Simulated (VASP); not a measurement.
# SbAs (R-3m) in VASP: notebook

Runs on SbAs. Level: PBEsol. Tasks: single point.

Program: VASP 6.6.1. These are calculated values, not measurements. Logs are shortened: lines on timing, memory, paths and dates and some standing lists are left out, and cuts for length are marked.

## 1. The cell of the first run

Symmetry: R-3m, No. 166, trigonal system. The conventional cell has a = 4.046 Å, b = 4.046 Å, c = 10.837 Å, α = 90.00°, β = 90.00°, γ = 120.00°. Sb (site symmetry -3m) has 6 As at 2.95 Å and 6 Sb at 4.05 Å within 4.1 Å. As (site symmetry -3m) has 6 Sb at 2.95 Å and 6 As at 4.05 Å within 4.1 Å.

## 2. Single point, PBEsol (strain +0.0050 x Voigt [1, 1, 0, 0, 0, 0])

File INCAR:

```
ALGO = Normal
EDIFF = 1E-6
ENCUT = 520
GGA = PS
ISIF = 2
ISMEAR = 0
LASPH = True
LCHARG = True
LELF = True
LREAL = False
LVHAR = True
LWAVE = False
NBANDS = 12
NELM = 80
PREC = Accurate
SIGMA = 0.15
```

File KPOINTS:

```
k-points
0
Gamma
  12 12 12
```

File POSCAR:

```
SbAs
1.0
    2.0228126048      1.1678714019      3.6123300000
   -2.0228126048      1.1678714019      3.6123300000
    0.0000000000     -2.3357428038      3.6123300000
Sb As
1 1
Direct
    0.5000000000      0.5000000000      0.5000000000
    0.0000000000      0.0000000000      0.0000000000
```

Potentials or basis: VASP PAW PBE potentials, release 64 (Sb, As).

Run with:

```bash
cat potpaw_PBE.64/Sb/POTCAR potpaw_PBE.64/As/POTCAR > POTCAR
mpirun -np 1 vasp_std > vasp.out
```

OUTCAR:

```text
EDIFF = 1E-6
   ENCUT = 520
   GGA = PS
   ISIF = 2
   ISMEAR = 0
   LASPH = True
   LREAL = False
   NELM = 80
   PREC = Accurate

 ion  position               nearest neighbor table
   1  0.500  0.500  0.500-   2 2.95   2 2.95   2 2.95   2 2.95   2 2.95   2 2.95
   2  0.000  0.000  0.000-   1 2.95   1 2.95   1 2.95   1 2.95   1 2.95   1 2.95

  LATTYP: Found a trigonal (rhomboedric) cell.
 ALAT       =     4.3016999517
 COS(alpha) =     0.5577568967

  Lattice vectors:

 A1 = (   2.0228126048,   1.1678714019,   3.6123300000)
 A2 = (  -2.0228126048,   1.1678714019,   3.6123300000)
 A3 = (   0.0000000000,  -2.3357428038,   3.6123300000)

Analysis of symmetry for initial positions (statically):
=====================================================================
 Subroutine PRICEL returns:
 Original cell was already a primitive cell.

 Routine SETGRP: Setting up the symmetry group for a
 trigonal (rhombohedral) supercell.

 Subroutine GETGRP returns: Found 12 space group operations
 (whereof 12 operations were pure point group operations)
 out of a pool of 12 trial point group operations.

The static configuration has the point symmetry D_3d.

Analysis of symmetry for dynamics (positions and initial velocities):
=====================================================================
 Subroutine PRICEL returns:
 Original cell was already a primitive cell.

 Routine SETGRP: Setting up the symmetry group for a
 trigonal (rhombohedral) supercell.

 Subroutine GETGRP returns: Found 12 space group operations
 (whereof 12 operations were pure point group operations)
 out of a pool of 12 trial point group operations.

The dynamic configuration has the point symmetry D_3d.

 Subroutine INISYM returns: Found 12 space group operations
 (whereof 12 operations are pure point group operations),
 and found     1 'primitive' translations

----------------------------------------------------------------------------------------

                                     Primitive cell

  volume of cell :      51.2023

  direct lattice vectors                    reciprocal lattice vectors
     2.022812605  1.167871402  3.612330000     0.247180584  0.142709776  0.092276545
    -2.022812605  1.167871402  3.612330000    -0.247180584  0.142709776  0.092276545
     0.000000000 -2.335742804  3.612330000     0.000000000 -0.285419553  0.092276545

  length of vectors
     4.301699952  4.301699952  4.301699952     0.299965468  0.299965468  0.299965468

  position of ions in fractional coordinates (direct lattice)
     0.500000000  0.500000000  0.500000000
     0.000000000  0.000000000  0.000000000

  ion indices of the primitive-cell ions
   primitive index   ion index
                 1           1
                 2           2

----------------------------------------------------------------------------------------

 KPOINTS: k-points

Automatic generation of k-mesh.
 Grid dimensions read from file:
 generate k-points for:   12   12   12

 Generating k-lattice:

  Cartesian coordinates                     Fractional coordinates (reciprocal lattice)
     0.020598382  0.011892481  0.007689712     0.083333333 -0.000000000  0.000000000
    -0.020598382  0.011892481  0.007689712    -0.000000000  0.083333333  0.000000000
     0.000000000 -0.023784963  0.007689712     0.000000000  0.000000000  0.083333333

  Length of vectors
     0.024997122  0.024997122  0.024997122

  Shift w.r.t. Gamma in fractional coordinates (k-lattice)
     0.000000000  0.000000000  0.000000000

 Subroutine IBZKPT returns following result:
 ===========================================

 Found    189 irreducible k-points:

 Following reciprocal coordinates:
            Coordinates               Weight
  0.000000  0.000000  0.000000      1.000000
  0.083333 -0.000000  0.000000      6.000000
  0.166667  0.000000  0.000000      6.000000
  0.250000  0.000000 -0.000000      6.000000
  0.333333  0.000000 -0.000000      6.000000
  0.416667  0.000000  0.000000      6.000000
[... 16 lines left out ...]
  0.500000  0.166667 -0.000000     12.000000
 -0.416667  0.166667  0.000000     12.000000
 [... further k-points ...]
   k-points           NKPTS =    189   k-points in BZ     NKDIM =    189   number of bands    NBANDS=     12
   number of dos      NEDOS =    301   number of ions     NIONS =      2
   total plane-waves  NPLWV =  32768
   dimension x,y,z NGX =    32 NGY =   32 NGZ =   32
   dimension x,y,z NGXF=    64 NGYF=   64 NGZF=   64
   ions per type =               1   1
   NGX,Y,Z   is equivalent  to a cutoff of  12.37, 12.37, 12.37 a.u.
   NGXF,Y,Z  is equivalent  to a cutoff of  24.73, 24.73, 24.73 a.u.
 SYSTEM =  unknown system
   PREC   = accura    normal or accurate (medium, high low for compatibility)
   ISTART =      0    job   : 0-new  1-cont  2-samecut
   ICHARG =      2    charge: 1-file 2-atom 10-const
   ISPIN  =      1    spin polarized calculation?
   LNONCOLLINEAR =      F non collinear calculations
   LSORBIT =      F    spin-orbit coupling
   LASPH  =      T    aspherical Exc in radial PAW
   ENCUT  =  520.0 eV  38.22 Ry    6.18 a.u.   8.00  8.00  8.00*2*pi/ulx,y,z
   NELM   =     80;   NELMIN=  2; NELMDL= -5     # of ELM steps
   EDIFF  = 0.1E-05   stopping-criterion for ELM
   LREAL  =      F    real-space projection
   EDIFFG = 0.1E-04   stopping-criterion for IOM
   NSW    =      0    number of steps for IOM
   IBRION =     -1    ionic relax: 0-MD 1-quasi-New 2-CG
   NFREE  =      0    steps in history (QN), initial steepest desc. (CG)
   ISIF   =      2    stress and relaxation
   ISYM   =      2    0-nonsym 1-usesym 2-fastsym
   POTIM  = 0.5000    time-step for ionic-motion
   TEBEG  =    0.0;   TEEND  =   0.0 temperature during run
   PSTRESS=    0.0 pullay stress
   NELECT =      10.0000    total number of electrons
   NUPDOWN=      -1.0000    fix difference up-down
   EMIN   =  10.00;   EMAX   =-10.00  energy-range for DOS
   EFERMI =   0.00;   METHOD = LEGACY
   ISMEAR =     0;   SIGMA  =   0.15  broadening in eV -4-tet -1-fermi 0-gaus
   EFERMI_NEDOS =   21; number of points for ismear=-14 and -15
   IALGO  =     38    algorithm
   IMIX   =      4    mixing-type and parameters
     AMIX     =   0.40;   BMIX     =  1.00
     AMIX_MAG =   1.60;   BMIX_MAG =  1.00
  volume/ion in A,a.u.               =      25.60       172.77
  Fermi-wavevector in a.u.,A,eV,Ry     =   0.949828  1.794915 12.274817  0.902174
  Thomas-Fermi vector in A             =   2.078148
   LORBIT       =      0    0 simple, 1 ext, 2 COOP (PROOUT), +10 PAW based schemes
   GGA     = PS    functional components
   LHFCALC =     F    Hartree Fock is set to
   AEXX    =    0.0000 exact exchange contribution
   IVDW    =     0    specifies the selected vdW correction
   LEPSILON=     F    determine dielectric tensor
   LRPA    =     F    only Hartree local field effects (RPA)
 non-spin polarized calculation
 Gauss-broadening in eV      SIGMA  =   0.15
  energy-cutoff  :      520.00
  volume of cell :       51.20
 maximum number of plane-waves:      1406
   NGX = 15   NGY = 15   NGZ = 15

 number of electron      10.0000000 magnetization

 Free energy of the ion-electron system (eV)
  ---------------------------------------------------
  ext. energy  EPLUGINS =         0.00000000
  ---------------------------------------------------
  free energy    TOTEN  =        -9.54354038 eV

  energy without entropy =       -9.53335081  energy(sigma->0) =       -9.53844559

 E-fermi :   6.1225     XC(G=0):  -9.9625

 val. band max:        6.1204495146   @ k =  -0.2500   0.5000   0.2500
 cond. band min:       6.1312857181   @ k =   0.5000   0.3333   0.2500
 fundamental gap:      0.0108362035
 Fermi energy:         6.1225485654

 k-point     1 :       0.0000    0.0000    0.0000
  band No.  band energies     occupation
      1      -7.1628      2.00000
      2       0.9117      2.00000
      3       3.7478      2.00000
      4       4.8554      2.00000
      5       4.8554      2.00000
      6       9.6447      0.00000
      7       9.6447      0.00000
      8      10.0532      0.00000
      9      10.8687      0.00000
     10      11.9470      0.00000
     11      11.9470      0.00000
     12      13.8445      0.00000

 k-point     2 :       0.0833   -0.0000    0.0000
  band No.  band energies     occupation
      1      -7.0805      2.00000
      2       0.6154      2.00000
      3       3.8240      2.00000
      4       4.8526      2.00000
      5       4.9096      2.00000
      6       9.2679      0.00000
      7       9.2782      0.00000
      8       9.6431      0.00000
      9      11.0919      0.00000
     10      11.7255      0.00000
     11      12.1352      0.00000
     12      14.3433      0.00000

 k-point     3 :       0.1667    0.0000    0.0000
  band No.  band energies     occupation
      1      -6.8350      2.00000
      2      -0.1270      2.00000
      3       3.9645      2.00000
      4       4.8578      2.00000
      5       5.0629      2.00000
      6       8.4203      0.00000
      7       8.5012      0.00000
      8       8.8563      0.00000
      9      11.5160      0.00000
     10      11.7499      0.00000
     11      12.6690      0.00000
     12      15.5288      0.00000

 k-point     4 :       0.2500    0.0000   -0.0000
  band No.  band energies     occupation
      1      -6.4321      2.00000
      2      -1.0898      2.00000
      3       4.1169      2.00000
      4       4.9022      2.00000
      5       5.2649      2.00000
      6       7.4848      0.00000
      7       7.6678      0.00000
      8       8.0593      0.00000
      9      11.7557      0.00000
     10      12.6710      0.00000
     11      13.5069      0.00000
     12      17.0399      0.00000

 k-point     5 :       0.3333    0.0000   -0.0000
  band No.  band energies     occupation
      1      -5.8853      2.00000
      2      -2.1159      2.00000
      3       4.3260      2.00000
      4       5.0170      2.00000
      5       5.4615      2.00000
      6       6.6426      0.00000
      7       6.9183      0.00000
      8       7.3623      0.00000
      9      12.3928      0.00000
     10      13.8670      0.00000
     11      14.6085      0.00000
     12      17.5532      0.00000
[... 228 lines left out ...]
      1      -6.0287      2.00000
      2      -1.4898      2.00000
      3       3.1688      2.00000
      4       3.8717      2.00000
      5       4.3891      2.00000
      6       7.9390      0.00000
      7       9.0092      0.00000
      8       9.5573      0.00000
      9      10.7104      0.00000
     10      13.9878      0.00000
     11      15.3145      0.00000
     12      16.2047      0.00000

 k-point    22 :       0.4167    0.1667   -0.0000
  band No.  band energies     occupation
      1      -5.4712      2.00000
      2      -2.3407      2.00000
      3       3.2308      2.00000
      4       3.5326      2.00000
      5       4.0768      2.00000
      6       8.0059      0.00000
      7       8.6077      0.00000
      8       9.0674      0.00000
      9      11.6376      0.00000
     10      14.7736      0.00000
     11      16.1108      0.00000
     12      16.7448      0.00000

 k-point    23 :       0.5000    0.1667   -0.0000
  band No.  band energies     occupation
      1      -4.8677      2.00000
      2      -3.1356      2.00000
      3       3.0176      2.00000
      4       3.5306      2.00000
      5       4.2058      2.00000
      6       7.4131      0.00000
      7       8.1768      0.00000
      8       9.2685      0.00000
      9      12.9062      0.00000
     10      14.8110      0.00000
     11      15.8153      0.00000
     12      16.9058      0.00000

 k-point    24 :      -0.4167    0.1667    0.0000
  band No.  band energies     occupation
      1      -4.6750      2.00000
      2      -3.3698      2.00000
      3       2.7171      2.00000
      4       3.9630      2.00000
      5       4.5188      2.00000
      6       6.8290      0.00000
      7       7.6069      0.00000
      8       9.7003      0.00000
      9      13.4616      0.00000
     10      14.4694      0.00000
     11      15.3589      0.00000
     12      17.0744      0.00000

 [... further k-points ...]

------------------------ aborting loop because EDIFF is reached ----------------------------------------

  FORCE on cell =-STRESS in cart. coord.  units (eV):
  Direction    XX          YY          ZZ          XY          YZ          ZX
  --------------------------------------------------------------------------------------
  -------------------------------------------------------------------------------------
  Total       -1.0957370     -1.0957370     -2.1758740      0.0000000     -0.0000000      0.0000000
  in kB      -34.2868478    -34.2868478    -68.0855565      0.0000000     -0.0000000      0.0000000
  external PRESSURE =     -45.5530841 kB  Pullay stress =       0.0000000 kB

 VOLUME and BASIS-vectors are now :
 -----------------------------------------------------------------------------
  energy-cutoff  :      520.00
  volume of cell :       51.20
      direct lattice vectors                 reciprocal lattice vectors
     2.022812605  1.167871402  3.612330000     0.247180584  0.142709776  0.092276545
    -2.022812605  1.167871402  3.612330000    -0.247180584  0.142709776  0.092276545
     0.000000000 -2.335742804  3.612330000     0.000000000 -0.285419553  0.092276545

 POSITION                                       TOTAL-FORCE (eV/Angst)
 -----------------------------------------------------------------------------------
      0.00000      0.00000      5.41850         0.000000      0.000000     -0.000000
      0.00000      0.00000      0.00000        -0.000000     -0.000000      0.000000
 -----------------------------------------------------------------------------------
    total drift:                               -0.000000     -0.000000     -0.000000

  FREE ENERGIE OF THE ION-ELECTRON SYSTEM (eV)
  ---------------------------------------------------
  free  energy   TOTEN  =        -9.5435403770 eV

  energy  without entropy=       -9.5333508085  energy(sigma->0) =       -9.53844559
```

It took 1.8 min on 1 thread of Intel Xeon 8259CL, shared host; peak memory 0.27 GiB.

What came out:

```
Free energy            : -9.5435 eV
Pressure               : -4.6 GPa
Band gap on the k mesh : zero (bands 5 and 6 overlap by 1.07 eV)
```

Caveat: the cell differs from its parent crystal (strain +0.0050 x Voigt [1, 1, 0, 0, 0, 0]); the cell stands under tension; the PAW data sets were made with another functional, which shifts forces and pressure a little; spin-orbit coupling is left out, which moves the levels of the heavy elements.

## 3. Single point, PBEsol (strain +0.0100 x Voigt [1, 1, 0, 0, 0, 0])

File INCAR:

```
ALGO = Normal
EDIFF = 1E-6
ENCUT = 520
GGA = PS
ISIF = 2
ISMEAR = 0
LASPH = T
LCHARG = T
LELF = T
LREAL = F
LVHAR = T
LWAVE = F
NBANDS = 12
NELM = 100
PREC = Accurate
SIGMA = 0.15
```

KPOINTS is that of step 2.

File POSCAR:

```
SbAs
1.0
    2.0328763491      1.1736817074      3.6123300000
   -2.0328763491      1.1736817074      3.6123300000
    0.0000000000     -2.3473634148      3.6123300000
Sb As
1 1
Direct
    0.5000000000      0.5000000000      0.5000000000
    0.0000000000      0.0000000000      0.0000000000
```

Potentials or basis: VASP PAW PBE potentials, release 64 (Sb, As).

Run with:

```bash
cat potpaw_PBE.64/Sb/POTCAR potpaw_PBE.64/As/POTCAR > POTCAR
mpirun -np 1 vasp_std > vasp.out
```

Run time: 1.9 min. Hardware: 1 thread of Intel Xeon 8259CL, shared host; peak memory 0.27 GiB.

Results (log left out):

| Property | Result |
| --- | --- |
| Free energy | -9.5317 eV |
| Pressure | -5.1 GPa |
| Band gap on the k mesh | zero (bands 5 and 6 overlap by 1.01 eV) |

Stress tensor (GPa, compression positive):
```
-4.00  0.00  0.00
 0.00 -4.00  0.00
 0.00  0.00 -7.19
```

Levels at points of the mesh, in eV from the Fermi level:
| k point | band 2 | band 3 | band 4 | band 5 | band 6 | band 7 | band 8 | band 9 |
| --- | --- | --- | --- | --- | --- | --- | --- | --- |
| (0.00, 0.00, 0.00) | -5.26 | -2.31 | -1.28 | -1.28 | 3.49 | 3.49 | 3.88 | 4.79 |
| (0.50, 0.00, 0.00) | -9.72 | -1.18 | -0.79 | -0.76 | -0.09 | -0.08 | 0.41 | 8.36 |
| (0.50, 0.50, 0.00) | -7.81 | -5.82 | -3.94 | -3.27 | 2.51 | 5.24 | 5.47 | 6.94 |
| (0.50, 0.50, 0.50) | -10.10 | -0.49 | -0.49 | 0.29 | 0.29 | 0.31 | 1.11 | 8.41 |

Caveat: the cell differs from its parent crystal (strain +0.0100 x Voigt [1, 1, 0, 0, 0, 0]); the cell stands under tension; the PAW data sets were made with another functional, which shifts forces and pressure a little; spin-orbit coupling is left out, which moves the levels of the heavy elements.

## 4. Single point, PBEsol (strain +0.0150 x Voigt [1, 1, 0, 0, 0, 0])

File INCAR:

```
PREC = Accurate
ENCUT = 520
EDIFF = 1E-7
ISMEAR = 0
SIGMA = 0.15
LREAL = F
LASPH = T
NELM = 100
ALGO = Normal
ISIF = 2
LWAVE = F
LCHARG = F
GGA = PS
NBANDS = 12
```

File KPOINTS:

```
Automatic mesh
0
Gamma
  12 12 12
```

File POSCAR:

```
SbAs
1.0
    2.0429400934      1.1794920129      3.6123300000
   -2.0429400934      1.1794920129      3.6123300000
    0.0000000000     -2.3589840258      3.6123300000
Sb As
1 1
Direct
    0.5000000000      0.5000000000      0.5000000000
    0.0000000000      0.0000000000      0.0000000000
```

Run with:

```bash
cat potpaw_PBE.64/Sb/POTCAR potpaw_PBE.64/As/POTCAR > POTCAR
mpirun -np 1 vasp_std > vasp.out
```

Wall time 1.8 min (1 thread of Intel Xeon 8259CL, shared host); peak memory 0.27 GiB.

The run converged. Its results:

```
Free energy            : -9.5180 eV
Pressure               : -5.5 GPa
Band gap on the k mesh : zero (bands 5 and 6 overlap by 0.94 eV)
```

Stress tensor (GPa, compression positive):
```
-4.54  0.00  0.00
 0.00 -4.54  0.00
 0.00  0.00 -7.55
```

Levels at points of the mesh, in eV from the Fermi level:
| k point | band 1 | band 2 | band 3 | band 4 | band 5 | band 6 | band 7 | band 8 | band 9 | band 10 |
| --- | --- | --- | --- | --- | --- | --- | --- | --- | --- | --- |
| (0.00, 0.00, 0.00) | -13.14 | -5.30 | -2.24 | -1.29 | -1.29 | 3.46 | 3.46 | 3.82 | 4.83 | 5.79 |
| (0.50, 0.00, 0.00) | -10.84 | -9.69 | -1.14 | -0.75 | -0.75 | -0.09 | -0.09 | 0.40 | 8.37 | 8.80 |
| (0.50, 0.50, 0.00) | -10.77 | -7.81 | -5.75 | -3.88 | -3.25 | 2.54 | 5.19 | 5.41 | 6.87 | 9.75 |
| (0.50, 0.50, 0.50) | -11.07 | -10.04 | -0.50 | -0.50 | 0.26 | 0.26 | 0.27 | 1.04 | 8.40 | 9.27 |

Caveat: the cell differs from its parent crystal (strain +0.0150 x Voigt [1, 1, 0, 0, 0, 0]); the cell stands under tension; the PAW data sets were made with another functional, which shifts forces and pressure a little; spin-orbit coupling is left out, which moves the levels of the heavy elements.

(Continued in part 2 of 2.)

The gap in the log of VASP goes by the Fermi energy; the results here count the filled bands.